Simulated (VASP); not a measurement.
# YHSe (P1) in VASP: a series of runs

Runs on YHSe. Level: r2SCAN. Tasks: single point.

Program: VASP 6.6.1. These are calculated values, not measurements. Logs are shortened: lines on timing, memory, paths and dates and some standing lists are left out, and cuts for length are marked.

## Step 1: The cell of the first run

The typed cell holds 3 atoms: a = 3.841 Å, b = 3.841 Å, c = 3.916 Å, α = 90.00°, β = 90.00°, γ = 120.00°.

## Step 2: Single point, r2SCAN

Input file POSCAR:

```
YHSe
1.0
    3.8409000000      0.0000000000      0.0000000000
   -1.9205000000      3.3263000000      0.0000000000
    0.0000000000      0.0000000000      3.9155000000
Y H Se
1 1 1
Direct
   -0.0004306167      0.0017792345     -0.0008435974
    0.3296621403      0.6726060474      0.0161975240
    0.6671983216      0.3312544541      0.5007430057
```

Input file INCAR.step1:

```
PREC = Accurate
ENCUT = 550
ISMEAR = 0
SIGMA = 0.01
LREAL = F
LASPH = T
NELM = 120
NBANDS = 16
GGA = PE
ALGO = Normal
EDIFF = 1E-5
LWAVE = T
LCHARG = F
GGA_COMPAT = F
```

Input file INCAR.step2:

```
PREC = Accurate
ENCUT = 550
EDIFF = 1E-6
ISMEAR = 0
SIGMA = 0.01
LREAL = F
LASPH = T
NELM = 120
ALGO = Normal
ISIF = 2
LWAVE = F
LCHARG = F
METAGGA = R2SCAN
LMIXTAU = T
NBANDS = 16
ISTART = 1
GGA_COMPAT = F
```

Input file KPOINTS:

```
regular mesh
0
Gamma
  4 4 4
```

Potentials or basis: VASP PAW PBE potentials, release 64 (Y_sv, H, Se).

Started as:

```
$ cat potpaw_PBE.64/Y_sv/POTCAR potpaw_PBE.64/H/POTCAR potpaw_PBE.64/Se/POTCAR > POTCAR
$ cp INCAR.step1 INCAR
$ mpirun -np 1 vasp_std > vasp.out
$ cp INCAR.step2 INCAR
$ mpirun -np 1 vasp_std > vasp.out
```

OUTCAR:

```text
PREC = Accurate
   ENCUT = 550
   EDIFF = 1E-6
   ISMEAR = 0
   LREAL = F
   LASPH = T
   NELM = 120
   ISIF = 2
   METAGGA = R2SCAN
   ISTART = 1

 ion  position               nearest neighbor table
   1  1.000  0.002  0.999-   2 2.19   2 2.23   2 2.23   3 2.94   3 2.95   3 2.96   3 2.96   3 2.96
                             3 2.97
   2  0.330  0.673  0.016-   1 2.19   1 2.23   1 2.23
   3  0.667  0.331  0.501-   1 2.94   1 2.95   1 2.96   1 2.96   1 2.96   1 2.97

  LATTYP: Found a base centered orthorhombic cell.
 ALAT       =     3.8408603008
 B/A-ratio  =     1.7320777744
 C/A-ratio  =     1.0194330680

  Lattice vectors:

 A1 = (   3.8409000000,   0.0000000000,   0.0000000000)
 A2 = (  -1.9205000000,   3.3263000000,   0.0000000000)
 A3 = (   0.0000000000,   0.0000000000,   3.9155000000)

Analysis of symmetry for initial positions (statically):
=====================================================================
 Subroutine PRICEL returns:
 Original cell was already a primitive cell.

 Routine SETGRP: Setting up the symmetry group for a
 base centered orthorhombic supercell.

 Subroutine GETGRP returns: Found  1 space group operations
 (whereof  1 operations were pure point group operations)
 out of a pool of  8 trial point group operations.

The static configuration has the point symmetry C_1 .

Analysis of symmetry for dynamics (positions and initial velocities):
=====================================================================
 Subroutine PRICEL returns:
 Original cell was already a primitive cell.

 Routine SETGRP: Setting up the symmetry group for a
 base centered orthorhombic supercell.

 Subroutine GETGRP returns: Found  1 space group operations
 (whereof  1 operations were pure point group operations)
 out of a pool of  8 trial point group operations.

The dynamic configuration has the point symmetry C_1 .

 Subroutine INISYM returns: Found  1 space group operations
 (whereof  1 operations are pure point group operations),
 and found     1 'primitive' translations

----------------------------------------------------------------------------------------

                                     Primitive cell

  volume of cell :      50.0244

  direct lattice vectors                    reciprocal lattice vectors
     3.840900000  0.000000000  0.000000000     0.260355646  0.150321083  0.000000000
    -1.920500000  3.326300000  0.000000000     0.000000000  0.300634338  0.000000000
     0.000000000  0.000000000  3.915500000     0.000000000  0.000000000  0.255395224

  length of vectors
     3.840900000  3.840910301  3.915500000     0.300635145  0.300634338  0.255395224

  position of ions in fractional coordinates (direct lattice)
     0.999569383  0.001779234  0.999156403
     0.329662140  0.672606047  0.016197524
     0.667198322  0.331254454  0.500743006

  ion indices of the primitive-cell ions
   primitive index   ion index
                 1           1
                 2           2
                 3           3

----------------------------------------------------------------------------------------

 KPOINTS: regular mesh

Automatic generation of k-mesh.
 Grid dimensions read from file:
 generate k-points for:    4    4    4

 Generating k-lattice:

  Cartesian coordinates                     Fractional coordinates (reciprocal lattice)
     0.065088911  0.037580271  0.000000000     0.250000000  0.000000000  0.000000000
     0.000000000  0.075158585  0.000000000     0.000000000  0.250000000  0.000000000
     0.000000000  0.000000000  0.063848806     0.000000000  0.000000000  0.250000000

  Length of vectors
     0.075158786  0.075158585  0.063848806

  Shift w.r.t. Gamma in fractional coordinates (k-lattice)
     0.000000000  0.000000000  0.000000000

 Subroutine IBZKPT returns following result:
 ===========================================

 Found     36 irreducible k-points:

 Following reciprocal coordinates:
            Coordinates               Weight
  0.000000  0.000000  0.000000      1.000000
  0.250000  0.000000  0.000000      2.000000
  0.000000  0.250000  0.000000      2.000000
  0.500000  0.000000  0.000000      1.000000
  0.000000  0.500000  0.000000      1.000000
  0.250000  0.250000  0.000000      2.000000
[... 16 lines left out ...]
 -0.250000  0.500000 -0.250000      2.000000
 -0.250000  0.250000  0.250000      2.000000
 [... further k-points ...]
   k-points           NKPTS =     36   k-points in BZ     NKDIM =     36   number of bands    NBANDS=     16
   number of dos      NEDOS =    301   number of ions     NIONS =      3
   total plane-waves  NPLWV =  27000
   dimension x,y,z NGX =    30 NGY =   30 NGZ =   30
   dimension x,y,z NGXF=    60 NGYF=   60 NGZF=   60
   ions per type =               1   1   1
   NGX,Y,Z   is equivalent  to a cutoff of  12.98, 12.98, 12.74 a.u.
   NGXF,Y,Z  is equivalent  to a cutoff of  25.97, 25.97, 25.48 a.u.
 SYSTEM =  unknown system
   PREC   = accura    normal or accurate (medium, high low for compatibility)
   ISTART =      1    job   : 0-new  1-cont  2-samecut
   ICHARG =      0    charge: 1-file 2-atom 10-const
   ISPIN  =      1    spin polarized calculation?
   LNONCOLLINEAR =      F non collinear calculations
   LSORBIT =      F    spin-orbit coupling
   LASPH  =      T    aspherical Exc in radial PAW
   ENCUT  =  550.0 eV  40.42 Ry    6.36 a.u.   7.34  7.34  7.49*2*pi/ulx,y,z
   NELM   =    120;   NELMIN=  2; NELMDL=  0     # of ELM steps
   EDIFF  = 0.1E-05   stopping-criterion for ELM
   LREAL  =      F    real-space projection
   EDIFFG = 0.1E-04   stopping-criterion for IOM
   NSW    =      0    number of steps for IOM
   IBRION =     -1    ionic relax: 0-MD 1-quasi-New 2-CG
   NFREE  =      0    steps in history (QN), initial steepest desc. (CG)
   ISIF   =      2    stress and relaxation
   ISYM   =      2    0-nonsym 1-usesym 2-fastsym
   POTIM  = 0.5000    time-step for ionic-motion
   TEBEG  =    0.0;   TEEND  =   0.0 temperature during run
   PSTRESS=    0.0 pullay stress
   NELECT =      18.0000    total number of electrons
   NUPDOWN=      -1.0000    fix difference up-down
   EMIN   =  10.00;   EMAX   =-10.00  energy-range for DOS
   EFERMI =   0.00;   METHOD = LEGACY
   ISMEAR =     0;   SIGMA  =   0.01  broadening in eV -4-tet -1-fermi 0-gaus
   EFERMI_NEDOS =   21; number of points for ismear=-14 and -15
   IALGO  =     38    algorithm
   IMIX   =      4    mixing-type and parameters
     AMIX     =   0.40;   BMIX     =  1.00
     AMIX_MAG =   1.60;   BMIX_MAG =  1.00
  volume/ion in A,a.u.               =      16.67       112.53
  Fermi-wavevector in a.u.,A,eV,Ry     =   1.164408  2.200412 18.447399  1.355846
  Thomas-Fermi vector in A             =   2.300946
   LORBIT       =      0    0 simple, 1 ext, 2 COOP (PROOUT), +10 PAW based schemes
   METAGGA = R2SCAN    functional components
   LHFCALC =     F    Hartree Fock is set to
   AEXX    =    0.0000 exact exchange contribution
   IVDW    =     0    specifies the selected vdW correction
   LEPSILON=     F    determine dielectric tensor
   LRPA    =     F    only Hartree local field effects (RPA)
 non-spin polarized calculation
 Gauss-broadening in eV      SIGMA  =   0.01
  energy-cutoff  :      550.00
  volume of cell :       50.02
 maximum number of plane-waves:      1509
 NGX is ok and might be reduce to    30
   NGX = 15   NGY = 15   NGZ = 15

 number of electron      18.0000000 magnetization

 Free energy of the ion-electron system (eV)
  ---------------------------------------------------
  ext. energy  EPLUGINS =         0.00000000
  ---------------------------------------------------
  free energy    TOTEN  =       -43.03467664 eV

  energy without entropy =      -43.03467664  energy(sigma->0) =      -43.03467664

 E-fermi :   3.7399     XC(G=0): -10.7372

 val. band max:        3.6766327145   @ k =   0.0000   0.0000   0.5000
 cond. band min:       5.7219549866   @ k =   0.0000   0.0000   0.0000
 fundamental gap:      2.0453222721
 Fermi energy:         3.7399228048

 k-point     1 :       0.0000    0.0000    0.0000
  band No.  band energies     occupation
      1     -39.7941      2.00000
      2     -19.1155      2.00000
      3     -19.0092      2.00000
      4     -19.0050      2.00000
      5      -9.8255      2.00000
      6       0.1610      2.00000
[... 8 lines left out ...]
     15      11.5352      0.00000
     16      13.3797      0.00000

 k-point     2 :       0.2500    0.0000    0.0000
  band No.  band energies     occupation
      1     -39.7830      2.00000
      2     -19.1739      2.00000
      3     -19.0937      2.00000
      4     -19.0378      2.00000
      5      -9.3721      2.00000
      6      -0.7054      2.00000
[... 8 lines left out ...]
     15      12.1937      0.00000
     16      13.9113      0.00000

 k-point     3 :       0.0000    0.2500    0.0000
  band No.  band energies     occupation
      1     -39.7830      2.00000
      2     -19.1734      2.00000
      3     -19.0938      2.00000
      4     -19.0378      2.00000
      5      -9.3739      2.00000
      6      -0.7113      2.00000
[... 8 lines left out ...]
     15      12.1728      0.00000
     16      13.9150      0.00000

 k-point     4 :       0.5000    0.0000    0.0000
  band No.  band energies     occupation
      1     -39.7718      2.00000
      2     -19.3313      2.00000
      3     -19.0719      2.00000
      4     -19.0692      2.00000
      5      -8.8789      2.00000
      6      -1.5932      2.00000
[... 8 lines left out ...]
     15      10.6430      0.00000
     16      14.9378      0.00000
[... 324 lines left out ...]
 k-point    22 :       0.2500    0.5000   -0.2500
  band No.  band energies     occupation
      1     -39.7679      2.00000
      2     -19.2462      2.00000
      3     -19.1495      2.00000
      4     -19.1227      2.00000
      5      -8.8620      2.00000
      6      -0.7453      2.00000
[... 8 lines left out ...]
     15      10.8636      0.00000
     16      13.8848      0.00000

 k-point    23 :      -0.2500    0.5000   -0.2500
  band No.  band energies     occupation
      1     -39.7679      2.00000
      2     -19.2463      2.00000
      3     -19.1494      2.00000
      4     -19.1228      2.00000
      5      -8.8619      2.00000
      6      -0.7447      2.00000
[... 8 lines left out ...]
     15      10.9009      0.00000
     16      13.8832      0.00000

 k-point    24 :      -0.2500    0.2500    0.2500
  band No.  band energies     occupation
      1     -39.7788      2.00000
      2     -19.1911      2.00000
      3     -19.1497      2.00000
      4     -19.0321      2.00000
      5      -9.1529      2.00000
      6      -0.9966      2.00000
[... 8 lines left out ...]
     15      11.5828      0.00000
     16      14.3045      0.00000

 [... further k-points ...]

------------------------ aborting loop because EDIFF is reached ----------------------------------------

  FORCE on cell =-STRESS in cart. coord.  units (eV):
  Direction    XX          YY          ZZ          XY          YZ          ZX
  --------------------------------------------------------------------------------------
  -------------------------------------------------------------------------------------
  Total        0.0485116      0.0097521      0.0578008     -0.0234785     -0.0012361      0.0018825
  in kB        1.5537252      0.3123408      1.8512398     -0.7519674     -0.0395901      0.0602910
  external PRESSURE =       1.2391020 kB  Pullay stress =       0.0000000 kB

 VOLUME and BASIS-vectors are now :
 -----------------------------------------------------------------------------
  energy-cutoff  :      550.00
  volume of cell :       50.02
      direct lattice vectors                 reciprocal lattice vectors
     3.840900000  0.000000000  0.000000000     0.260355646  0.150321083  0.000000000
    -1.920500000  3.326300000  0.000000000     0.000000000  0.300634338  0.000000000
     0.000000000  0.000000000  3.915500000     0.000000000  0.000000000  0.255395224

 POSITION                                       TOTAL-FORCE (eV/Angst)
 -----------------------------------------------------------------------------------
      3.83583      0.00592      3.91220        -0.013730     -0.013001      0.083105
     -0.02554      2.23729      0.06342         0.099638     -0.073641     -0.139752
      1.92647      1.10185      1.96066        -0.085908      0.086643      0.056646
 -----------------------------------------------------------------------------------
    total drift:                                0.000879     -0.000824     -0.000050

  FREE ENERGIE OF THE ION-ELECTRON SYSTEM (eV)
  ---------------------------------------------------
  free  energy   TOTEN  =       -43.0346766447 eV

  energy  without entropy=      -43.0346766447  energy(sigma->0) =      -43.03467664
```

Wall time 2.3 min (1 thread of Intel Xeon 8481C, shared host); peak memory 0.21 GiB.

What came out:

| Property | Result |
| --- | --- |
| Free energy | -43.0347 eV |
| Pressure | 0.1 GPa |
| Largest force | 0.187 eV/Å |
| Band gap on the k mesh | 2.05 eV (least direct gap 2.33 eV) |

Forces on the atoms (eV/Å):
```
Y   -0.014 -0.013  0.083
H    0.100 -0.074 -0.140
Se  -0.086  0.087  0.057
```

Caveat: the k points lie up to 0.47 Å⁻¹ apart; the PAW data sets were made with another functional, which shifts forces and pressure a little. A k mesh can miss the band edges.

## Step 3: Single point, r2SCAN

Input file POSCAR:

```
YHSe
1.0
    3.8409000000      0.0000000000      0.0000000000
   -1.9205000000      3.3263000000      0.0000000000
    0.0000000000      0.0000000000      3.9155000000
Y H Se
1 1 1
Direct
   -0.0003470838      0.0014454578     -0.0006928015
    0.3298079826      0.6722948966      0.0143017119
    0.6671024160      0.3316341926      0.5005974255
```

Input file INCAR.step1:

```
  PREC = Accurate
  ENCUT = 550
  ISMEAR = 0
  SIGMA = 0.01
  LREAL = False
  LASPH = True
  NELM = 120
  NBANDS = 16
  GGA = PE
  ALGO = Normal
  EDIFF = 1E-5
  LWAVE = True
  LCHARG = False
  GGA_COMPAT = False
```

Input file INCAR.step2:

```
  PREC = Accurate
  ENCUT = 550
  EDIFF = 1E-6
  ISMEAR = 0
  SIGMA = 0.01
  LREAL = False
  LASPH = True
  NELM = 120
  ALGO = Normal
  ISIF = 2
  LWAVE = False
  LCHARG = True
  METAGGA = R2SCAN
  LMIXTAU = True
  LELF = True
  LVHAR = True
  NBANDS = 16
  ISTART = 1
  GGA_COMPAT = False
```

KPOINTS is that of step 2.

Potentials or basis: VASP PAW PBE potentials, release 64 (Y_sv, H, Se).

Started as:

```
$ cat potpaw_PBE.64/Y_sv/POTCAR potpaw_PBE.64/H/POTCAR potpaw_PBE.64/Se/POTCAR > POTCAR
$ cp INCAR.step1 INCAR
$ mpirun -np 1 vasp_std > vasp.out
$ cp INCAR.step2 INCAR
$ mpirun -np 1 vasp_std > vasp.out
```

Run time: 2.4 min. Hardware: 1 thread of Intel Xeon 8481C, shared host; peak memory 0.21 GiB.

The run converged. Its results:

```
Free energy            : -43.0360 eV
Pressure               : 0.1 GPa
Largest force          : 0.172 eV/Å
Band gap on the k mesh : 2.05 eV (least direct gap 2.33 eV)
```

Forces on the atoms (eV/Å):
```
Y   -0.022 -0.003  0.071
H    0.096 -0.071 -0.124
Se  -0.074  0.074  0.053
```

Stress tensor (GPa, compression positive):
```
 0.15 -0.07  0.00
-0.07  0.04  0.00
 0.00  0.00  0.18
```

Levels at points of the mesh, in eV from the valence-band top:
| k point | band 7 | band 8 | band 9 | band 10 | band 11 | band 12 |
| --- | --- | --- | --- | --- | --- | --- |
| (0.00, 0.00, 0.00) | -1.63 | -1.42 | -1.41 | 2.05 | 4.30 | 4.37 |
| (0.50, 0.00, 0.00) | -2.30 | -2.01 | -1.37 | 3.27 | 3.90 | 4.98 |
| (0.00, 0.50, 0.00) | -2.29 | -2.00 | -1.38 | 3.28 | 3.89 | 4.97 |
| (0.50, 0.50, 0.00) | -2.32 | -2.02 | -1.37 | 3.20 | 3.91 | 4.99 |
| (0.00, 0.00, 0.50) | -1.08 | -1.02 | 0.00 | 2.33 | 2.35 | 4.26 |
| (0.50, 0.00, 0.50) | -3.58 | -3.17 | -2.21 | 4.28 | 5.40 | 5.51 |
| (0.00, 0.50, 0.50) | -3.59 | -3.16 | -2.22 | 4.28 | 5.40 | 5.50 |
| (0.50, 0.50, 0.50) | -3.58 | -3.20 | -2.19 | 4.28 | 5.42 | 5.50 |

Caveat: the k points lie up to 0.47 Å⁻¹ apart; the PAW data sets were made with another functional, which shifts forces and pressure a little. A k mesh can miss the band edges.
